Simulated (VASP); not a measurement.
# SbPd (P6_3/mmc) in VASP: notebook

SbPd is run at these levels: PBEsol; tasks: relaxation of shape and atoms at fixed volume.

All numbers are computed with VASP 6.6.1; they aren't measurements. Logs are shortened: lines on timing, memory, paths and dates and some standing lists are left out, and cuts for length are marked.

### 1 The cell of the first run

Symmetry: P6_3/mmc, No. 194, hexagonal system. Conventional cell: a = 4.046 Å, b = 4.046 Å, c = 5.516 Å, α = 90.00°, β = 90.00°, γ = 120.00°. Sb (site symmetry -6m2) has 6 Pd at 2.71 Å and 6 Sb at 3.61 Å within 3.7 Å. Within 3.6 Å of Pd (site symmetry -3m) lie 6 Sb at 2.71 Å and 2 Pd at 2.76 Å.

### 2 Relaxation of shape and atoms at fixed volume, PBEsol (19.55 Å³/atom)

INCAR

```
SYSTEM = SbPd
PREC = Accurate
ENCUT = 600
EDIFF = 1E-6
ISMEAR = 0
SIGMA = 0.1
LREAL = .False.
LASPH = .True.
NELM = 80
ALGO = Normal
ISIF = 4
LWAVE = .False.
LCHARG = .False.
GGA = PS
IBRION = 2
NSW = 50
EDIFFG = -0.01
```

KPOINTS

```
regular mesh
0
Gamma
  12 12 8
  0 0 0
```

POSCAR

```
SbPd
1.0
    4.0463675289      0.0000000000      0.0000000000
   -2.0231837644      3.5042570731      0.0000000000
    0.0000000000      0.0000000000      5.5161456498
Sb Pd
2 2
Direct
    0.3333333333      0.6666666667      0.2500000000
    0.6666666667      0.3333333333      0.7500000000
    0.0000000000      0.0000000000      0.0000000000
    0.0000000000      0.0000000000      0.5000000000
```

Potentials or basis: VASP PAW PBE potentials, release 64 (Sb, Pd).

On the command line:

```console
$ cat potpaw_PBE.64/Sb/POTCAR potpaw_PBE.64/Pd/POTCAR > POTCAR
$ mpirun -np 1 vasp_std > vasp.out
```

OUTCAR:

```text
SYSTEM = SbPd
   PREC = Accurate
   ENCUT = 600
   EDIFF = 1E-6
   ISMEAR = 0
   LREAL = .False.
   LASPH = .True.
   NELM = 80
   ISIF = 4
   GGA = PS
   IBRION = 2
   NSW = 50
   EDIFFG = -0.01

 ion  position               nearest neighbor table
   1  0.333  0.667  0.250-   3 2.71   4 2.71   3 2.71   4 2.71   3 2.71   4 2.71   2 3.61   2 3.61
                             2 3.61   2 3.61   2 3.61   2 3.61
   2  0.667  0.333  0.750-   3 2.71   4 2.71   3 2.71   4 2.71   3 2.71   4 2.71   1 3.61   1 3.61
                             1 3.61   1 3.61   1 3.61   1 3.61
   3  0.000  0.000  0.000-   1 2.71   2 2.71   1 2.71   2 2.71   2 2.71   1 2.71   4 2.76   4 2.76

   4  0.000  0.000  0.500-   1 2.71   2 2.71   1 2.71   2 2.71   2 2.71   1 2.71   3 2.76   3 2.76

  LATTYP: Found a hexagonal cell.
 ALAT       =     4.0463675289
 C/A-ratio  =     1.3632339649

  Lattice vectors:

 A1 = (   4.0463675289,   0.0000000000,   0.0000000000)
 A2 = (  -2.0231837644,   3.5042570731,   0.0000000000)
 A3 = (   0.0000000000,   0.0000000000,   5.5161456498)

Analysis of symmetry for initial positions (statically):
=====================================================================
 Subroutine PRICEL returns:
 Original cell was already a primitive cell.

 Routine SETGRP: Setting up the symmetry group for a
 hexagonal supercell.

 Subroutine GETGRP returns: Found 24 space group operations
 (whereof 12 operations were pure point group operations)
 out of a pool of 24 trial point group operations.

The static configuration has the point symmetry D_3d.
 The point group associated with its full space group is D_6h.

Analysis of symmetry for dynamics (positions and initial velocities):
=====================================================================
 Subroutine PRICEL returns:
 Original cell was already a primitive cell.

 Routine SETGRP: Setting up the symmetry group for a
 hexagonal supercell.

 Subroutine GETGRP returns: Found 24 space group operations
 (whereof 12 operations were pure point group operations)
 out of a pool of 24 trial point group operations.

The dynamic configuration has the point symmetry D_3d.
 The point group associated with its full space group is D_6h.

 Subroutine INISYM returns: Found 24 space group operations
 (whereof 12 operations are pure point group operations),
 and found     1 'primitive' translations

----------------------------------------------------------------------------------------

                                     Primitive cell

  volume of cell :      78.2163

  direct lattice vectors                    reciprocal lattice vectors
     4.046367529  0.000000000  0.000000000     0.247135237  0.142683596  0.000000000
    -2.023183764  3.504257073  0.000000000     0.000000000  0.285367192  0.000000000
     0.000000000  0.000000000  5.516145650     0.000000000  0.000000000  0.181286004

  length of vectors
     4.046367529  4.046367529  5.516145650     0.285367192  0.285367192  0.181286004

  position of ions in fractional coordinates (direct lattice)
     0.333333333  0.666666667  0.250000000
     0.666666667  0.333333333  0.750000000
     0.000000000  0.000000000  0.000000000
     0.000000000  0.000000000  0.500000000

  ion indices of the primitive-cell ions
   primitive index   ion index
                 1           1
                 2           2
                 3           3
                 4           4

----------------------------------------------------------------------------------------

 KPOINTS: regular mesh

Automatic generation of k-mesh.
 Grid dimensions read from file:
 generate k-points for:   12   12    8

 Generating k-lattice:

  Cartesian coordinates                     Fractional coordinates (reciprocal lattice)
     0.020594603  0.011890300  0.000000000     0.083333333  0.000000000  0.000000000
     0.000000000  0.023780599  0.000000000     0.000000000  0.083333333  0.000000000
     0.000000000  0.000000000  0.022660750     0.000000000  0.000000000  0.125000000

  Length of vectors
     0.023780599  0.023780599  0.022660750

  Shift w.r.t. Gamma in fractional coordinates (k-lattice)
     0.000000000  0.000000000  0.000000000

 Subroutine IBZKPT returns following result:
 ===========================================

 Found     95 irreducible k-points:

 Following reciprocal coordinates:
            Coordinates               Weight
  0.000000  0.000000  0.000000      1.000000
  0.083333  0.000000  0.000000      6.000000
  0.166667  0.000000  0.000000      6.000000
  0.250000  0.000000  0.000000      6.000000
  0.333333  0.000000  0.000000      6.000000
  0.416667  0.000000  0.000000      6.000000
[... 16 lines left out ...]
  0.250000  0.000000  0.125000     12.000000
  0.333333  0.000000  0.125000     12.000000
 [... further k-points ...]
   k-points           NKPTS =     95   k-points in BZ     NKDIM =     95   number of bands    NBANDS=     19
   number of dos      NEDOS =    301   number of ions     NIONS =      4
   total plane-waves  NPLWV =  49152
   dimension x,y,z NGX =    32 NGY =   32 NGZ =   48
   dimension x,y,z NGXF=    64 NGYF=   64 NGZF=   96
   ions per type =               2   2
   NGX,Y,Z   is equivalent  to a cutoff of  13.15, 13.15, 14.47 a.u.
   NGXF,Y,Z  is equivalent  to a cutoff of  26.29, 26.29, 28.93 a.u.
 SYSTEM =  SbPd
   PREC   = accura    normal or accurate (medium, high low for compatibility)
   ISTART =      0    job   : 0-new  1-cont  2-samecut
   ICHARG =      2    charge: 1-file 2-atom 10-const
   ISPIN  =      1    spin polarized calculation?
   LNONCOLLINEAR =      F non collinear calculations
   LSORBIT =      F    spin-orbit coupling
   LASPH  =      T    aspherical Exc in radial PAW
   ENCUT  =  600.0 eV  44.10 Ry    6.64 a.u.   8.08  8.08 11.02*2*pi/ulx,y,z
   NELM   =     80;   NELMIN=  2; NELMDL= -5     # of ELM steps
   EDIFF  = 0.1E-05   stopping-criterion for ELM
   LREAL  =      F    real-space projection
   EDIFFG = -.1E-01   stopping-criterion for IOM
   NSW    =     50    number of steps for IOM
   IBRION =      2    ionic relax: 0-MD 1-quasi-New 2-CG
   NFREE  =      1    steps in history (QN), initial steepest desc. (CG)
   ISIF   =      4    stress and relaxation
   ISYM   =      2    0-nonsym 1-usesym 2-fastsym
   POTIM  = 0.5000    time-step for ionic-motion
   TEBEG  =    0.0;   TEEND  =   0.0 temperature during run
   PSTRESS=    0.0 pullay stress
   NELECT =      30.0000    total number of electrons
   NUPDOWN=      -1.0000    fix difference up-down
   EMIN   =  10.00;   EMAX   =-10.00  energy-range for DOS
   EFERMI =   0.00;   METHOD = LEGACY
   ISMEAR =     0;   SIGMA  =   0.10  broadening in eV -4-tet -1-fermi 0-gaus
   EFERMI_NEDOS =   21; number of points for ismear=-14 and -15
   IALGO  =     38    algorithm
   IMIX   =      4    mixing-type and parameters
     AMIX     =   0.40;   BMIX     =  1.00
     AMIX_MAG =   1.60;   BMIX_MAG =  1.00
  volume/ion in A,a.u.               =      19.55       131.96
  Fermi-wavevector in a.u.,A,eV,Ry     =   1.189459  2.247752 19.249705  1.414813
  Thomas-Fermi vector in A             =   2.325566
   LORBIT       =      0    0 simple, 1 ext, 2 COOP (PROOUT), +10 PAW based schemes
   GGA     = PS    functional components
   LHFCALC =     F    Hartree Fock is set to
   AEXX    =    0.0000 exact exchange contribution
   IVDW    =     0    specifies the selected vdW correction
   LEPSILON=     F    determine dielectric tensor
   LRPA    =     F    only Hartree local field effects (RPA)
 conjugate gradient relaxation of ions
 non-spin polarized calculation
 Gauss-broadening in eV      SIGMA  =   0.10
  energy-cutoff  :      600.00
  volume of cell :       78.22
 maximum number of plane-waves:      2631
   NGX = 17   NGY = 17   NGZ = 23

 number of electron      30.0000005 magnetization

 Free energy of the ion-electron system (eV)
  ---------------------------------------------------
  ext. energy  EPLUGINS =         0.00000000
  ---------------------------------------------------
  free energy    TOTEN  =       -22.87863776 eV

  energy without entropy =      -22.87107877  energy(sigma->0) =      -22.87485826

 E-fermi :   9.9535     XC(G=0): -11.6303

 val. band max:        9.9440096195   @ k =   0.3333   0.0833   0.5000
 cond. band min:       9.9575163933   @ k =   0.4167   0.1667   0.0000
 fundamental gap:      0.0135067738
 Fermi energy:         9.9535215369

 k-point     1 :       0.0000    0.0000    0.0000
  band No.  band energies     occupation
      1      -2.4859      2.00000
      2       1.0894      2.00000
      3       3.5238      2.00000
      4       4.4307      2.00000
      5       4.4307      2.00000
      6       4.8862      2.00000
[... 11 lines left out ...]
     18      13.1854      0.00000
     19      13.1854      0.00000

 k-point     2 :       0.0833    0.0000    0.0000
  band No.  band energies     occupation
      1      -2.4032      2.00000
      2       1.0281      2.00000
      3       3.6221      2.00000
      4       4.4548      2.00000
      5       4.5423      2.00000
      6       4.8773      2.00000
[... 11 lines left out ...]
     18      13.1988      0.00000
     19      13.9664      0.00000

 k-point     3 :       0.1667    0.0000    0.0000
  band No.  band energies     occupation
      1      -2.1593      2.00000
      2       0.8697      2.00000
      3       3.9094      2.00000
      4       4.5134      2.00000
      5       4.8160      2.00000
      6       4.8494      2.00000
[... 11 lines left out ...]
     18      13.3167      0.00000
     19      14.3107      0.00000

 k-point     4 :       0.2500    0.0000    0.0000
  band No.  band energies     occupation
      1      -1.7694      2.00000
      2       0.6626      2.00000
      3       4.3535      2.00000
      4       4.5676      2.00000
      5       4.6377      2.00000
      6       5.0766      2.00000
[... 407 lines left out ...]
     18      13.1804      0.00000
     19      14.4747      0.00000

 k-point    23 :       0.2500    0.0000    0.1250
  band No.  band energies     occupation
      1      -1.7021      2.00000
      2       0.5277      2.00000
      3       4.2136      2.00000
      4       4.6207      2.00000
      5       4.7245      2.00000
      6       5.2034      2.00000
[... 11 lines left out ...]
     18      13.2781      0.00000
     19      14.3992      0.00000

 k-point    24 :       0.3333    0.0000    0.1250
  band No.  band energies     occupation
      1      -1.2077      2.00000
      2       0.3696      2.00000
      3       4.1239      2.00000
      4       4.6252      2.00000
      5       4.6348      2.00000
      6       5.1127      2.00000
[... 11 lines left out ...]
     18      13.3506      0.00000
     19      14.2333      0.00000

 [... further k-points ...]

------------------------ aborting loop because EDIFF is reached ----------------------------------------

  FORCE on cell =-STRESS in cart. coord.  units (eV):
  Direction    XX          YY          ZZ          XY          YZ          ZX
  --------------------------------------------------------------------------------------
  -------------------------------------------------------------------------------------
  Total        1.8811853      1.8811853      1.8685326      0.0000000      0.0000000     -0.0000000
  in kB       38.5340930     38.5340930     38.2749174      0.0000000      0.0000000     -0.0000000
  external PRESSURE =      38.4477011 kB  Pullay stress =       0.0000000 kB

 VOLUME and BASIS-vectors are now :
 -----------------------------------------------------------------------------
  energy-cutoff  :      600.00
  volume of cell :       78.22
      direct lattice vectors                 reciprocal lattice vectors
     4.046367529  0.000000000  0.000000000     0.247135237  0.142683596  0.000000000
    -2.023183764  3.504257073  0.000000000     0.000000000  0.285367192  0.000000000
     0.000000000  0.000000000  5.516145650     0.000000000  0.000000000  0.181286004

 POSITION                                       TOTAL-FORCE (eV/Angst)
 -----------------------------------------------------------------------------------
     -0.00000      2.33617      1.37904        -0.000000      0.000000      0.000000
      2.02318      1.16809      4.13711         0.000000     -0.000000      0.000000
      0.00000      0.00000      0.00000         0.000000      0.000000      0.000000
      0.00000      0.00000      2.75807         0.000000      0.000000      0.000000
 -----------------------------------------------------------------------------------
    total drift:                               -0.000000      0.000000      0.000000

  FREE ENERGIE OF THE ION-ELECTRON SYSTEM (eV)
  ---------------------------------------------------
  free  energy   TOTEN  =       -22.8786377561 eV

  energy  without entropy=      -22.8710787722  energy(sigma->0) =      -22.87485826

 reached required accuracy - stopping structural energy minimisation
```

Wall time 2.7 min (1 thread of Intel Xeon Platinum 8259CL at 2.50GHz (Skylake/Cascade Lake), shared host); peak memory 0.33 GiB.

Results:

```yaml
Free_energy: -22.8786 eV
Pressure_after_relaxing: 3.8 GPa
Band_gap_on_the_k_mesh: zero (bands 15 and 16 overlap by 4.23 eV)
```

Final structure:
```yaml
crystal:
  lattice:
    - [4.04637, 0.00000, 0.00000]
    - [-2.02318, 3.50426, 0.00000]
    - [0.00000, 0.00000, 5.51615]
  atoms:
    - { symbol: Sb, position: [0.33333, 0.66667, 0.25000] }
    - { symbol: Sb, position: [0.66667, 0.33333, 0.75000] }
    - { symbol: Pd, position: [0.00000, 0.00000, 0.00000] }
    - { symbol: Pd, position: [0.00000, 0.00000, 0.50000] }
```

Levels at points of the mesh, in eV from the Fermi level:
```csv
k point,band 12,band 13,band 14,band 15,band 16,band 17,band 18,band 19
"(0.00, 0.00, 0.00)",-2.47,-0.08,0.53,0.53,2.72,2.99,3.23,3.23
"(0.50, 0.00, 0.00)",-2.62,-2.49,-2.44,-2.42,-0.68,1.61,4.14,4.36
"(0.00, 0.00, 0.50)",-3.50,-0.51,-0.51,2.34,2.34,2.34,2.34,5.33
"(0.50, 0.00, 0.50)",-3.20,-2.86,-2.86,0.40,0.40,1.92,1.92,4.57
```

Caveat: the PAW data sets were made with another functional, which shifts forces and pressure a little; spin-orbit coupling is left out, which moves the levels of the heavy elements.

### 3 Relaxation of shape and atoms at fixed volume, PBEsol (20.76 Å³/atom)

This run uses another cell than the first one, of 20.76 Å³/atom.

INCAR

```
SYSTEM = SbPd
PREC = Accurate ; ENCUT = 600
EDIFF = 1E-7 ; ISMEAR = 0
SIGMA = 0.1 ; LREAL = .FALSE.
LASPH = .TRUE. ; NELM = 80
ALGO = Normal ; ISIF = 4
LWAVE = .FALSE. ; LCHARG = .FALSE.
GGA = PS ; IBRION = 2
NSW = 50 ; EDIFFG = -0.01
```

KPOINTS

```
Automatic mesh
0
G
  12 12 8
  0 0 0
```

POSCAR

```
SbPd
1.0
    4.1281343573      0.0000000000      0.0000000000
   -2.0640671787      3.5750692237      0.0000000000
    0.0000000000      0.0000000000      5.6276129676
Sb Pd
2 2
Direct
    0.3333333333      0.6666666667      0.2500000000
    0.6666666667      0.3333333333      0.7500000000
    0.0000000000      0.0000000000      0.0000000000
    0.0000000000      0.0000000000      0.5000000000
```

Potentials or basis: VASP PAW PBE potentials, release 64 (Sb, Pd).

On the command line:

```console
$ cat potpaw_PBE.64/Sb/POTCAR potpaw_PBE.64/Pd/POTCAR > POTCAR
$ mpirun -np 1 vasp_std > vasp.out
```

It took 3.6 min on 1 thread of Intel Xeon Platinum 8259CL at 2.50GHz (Skylake/Cascade Lake), shared host; peak memory 0.36 GiB.

It converged, with:

```
Free energy             : -22.8780 eV
Pressure after relaxing : -3.5 GPa
Band gap on the k mesh  : zero (bands 15 and 16 overlap by 3.92 eV)
```

Final structure:
```xyz
4
Lattice="4.1281 0.0000 0.0000 -2.0641 3.5751 0.0000 0.0000 0.0000 5.6276" Properties=species:S:1:pos:R:3 pbc="T T T"
Sb    0.0000    2.3834    1.4069
Sb    2.0641    1.1917    4.2207
Pd    0.0000    0.0000    0.0000
Pd    0.0000    0.0000    2.8138
```

Levels at points of the mesh, in eV from the Fermi level:
| k point | band 13 | band 14 | band 15 | band 16 | band 17 | band 18 |
| --- | --- | --- | --- | --- | --- | --- |
| (0.00, 0.00, 0.00) | -0.06 | 0.55 | 0.55 | 2.59 | 3.05 | 3.05 |
| (0.50, 0.00, 0.00) | -2.25 | -2.21 | -2.19 | -0.77 | 1.55 | 3.88 |
| (0.00, 0.00, 0.50) | -0.54 | -0.54 | 2.23 | 2.23 | 2.23 | 2.23 |
| (0.50, 0.00, 0.50) | -2.59 | -2.59 | 0.46 | 0.46 | 1.75 | 1.75 |

Caveat: the PAW data sets were made with another functional, which shifts forces and pressure a little; spin-orbit coupling is left out, which moves the levels of the heavy elements.

### 4 Relaxation of shape and atoms at fixed volume, PBEsol (21.37 Å³/atom)

This run uses another cell than the first one, of 21.37 Å³/atom.

INCAR

```
ALGO = Normal
EDIFF = 1E-7
EDIFFG = -0.01
ENCUT = 600
GGA = PS
IBRION = 2
ISIF = 4
ISMEAR = 0
LASPH = True
LCHARG = False
LREAL = False
LWAVE = False
NELM = 60
NSW = 50
PREC = Accurate
SIGMA = 0.1
```

KPOINTS

```
k-points
0
Gamma
  12 12 8
```

POSCAR

```
SbPd
1.0
    4.1678303921      0.0000000000      0.0000000000
   -2.0839151961      3.6094469982      0.0000000000
    0.0000000000      0.0000000000      5.6817279504
Sb Pd
2 2
Direct
    0.3333333333      0.6666666667      0.2500000000
    0.6666666667      0.3333333333      0.7500000000
    0.0000000000      0.0000000000      0.0000000000
    0.0000000000      0.0000000000      0.5000000000
```

On the command line:

```console
$ cat potpaw_PBE.64/Sb/POTCAR potpaw_PBE.64/Pd/POTCAR > POTCAR
$ mpirun -np 1 vasp_std > vasp.out
```

It took 3.1 min on 1 thread of Intel Xeon Platinum 8259CL at 2.50GHz (Skylake/Cascade Lake), shared host; peak memory 0.36 GiB.

Results (log left out):

```
Free energy             : -22.8040 eV
Pressure after relaxing : -6.3 GPa
Band gap on the k mesh  : zero (bands 15 and 16 overlap by 3.78 eV)
```

Final structure:
```xyz
4
Lattice="4.1678 0.0000 0.0000 -2.0839 3.6094 0.0000 0.0000 0.0000 5.6817" Properties=species:S:1:pos:R:3 pbc="T T T"
Sb    0.0000    2.4063    1.4204
Sb    2.0839    1.2031    4.2613
Pd    0.0000    0.0000    0.0000
Pd    0.0000    0.0000    2.8409
```

Levels at points of the mesh, in eV from the Fermi level:
| k point | band 11 | band 12 | band 13 | band 14 | band 15 | band 16 | band 17 | band 18 | band 19 |
| --- | --- | --- | --- | --- | --- | --- | --- | --- | --- |
| (0.00, 0.00, 0.00) | -2.13 | -2.13 | -0.05 | 0.56 | 0.56 | 2.53 | 2.96 | 2.96 | 3.09 |
| (0.50, 0.00, 0.00) | -2.64 | -2.26 | -2.14 | -2.11 | -2.09 | -0.80 | 1.52 | 3.76 | 4.32 |
| (0.00, 0.00, 0.50) | -3.01 | -3.01 | -0.56 | -0.56 | 2.17 | 2.17 | 2.17 | 2.17 | 5.26 |
| (0.50, 0.00, 0.50) | -2.76 | -2.76 | -2.47 | -2.47 | 0.48 | 0.48 | 1.68 | 1.68 | 4.40 |

Caveat: the PAW data sets were made with another functional, which shifts forces and pressure a little; spin-orbit coupling is left out, which moves the levels of the heavy elements.

### 5 The runs side by side

| cell | gap on the mesh (eV) | pressure (GPa) |
| --- | --- | --- |
| relaxed from a = 4.046, b = 4.046, c = 5.516 Å, angles 90.0, 90.0, 120.0°, 4 atoms | none | 3.8 |
| relaxed from a = 4.128, b = 4.128, c = 5.628 Å, angles 90.0, 90.0, 120.0°, 4 atoms | none | -3.5 |
| relaxed from a = 4.168, b = 4.168, c = 5.682 Å, angles 90.0, 90.0, 120.0°, 4 atoms | none | -6.3 |

Alike in all rows: task relaxation of shape and atoms at fixed volume; level PBEsol; potentials or basis VASP PAW PBE potentials, release 64 (Sb, Pd); no spin polarisation; k mesh 12 × 12 × 8; cutoff (eV) 600; smearing gaussian 0.1 eV.

Caveats: the PAW data sets were made with another functional, which shifts forces and pressure a little; spin-orbit coupling is left out, which moves the levels of the heavy elements.

Absolute energies hang on the potentials; compare differences alone.

The gap in the log of VASP goes by the Fermi energy; the results here count the filled bands.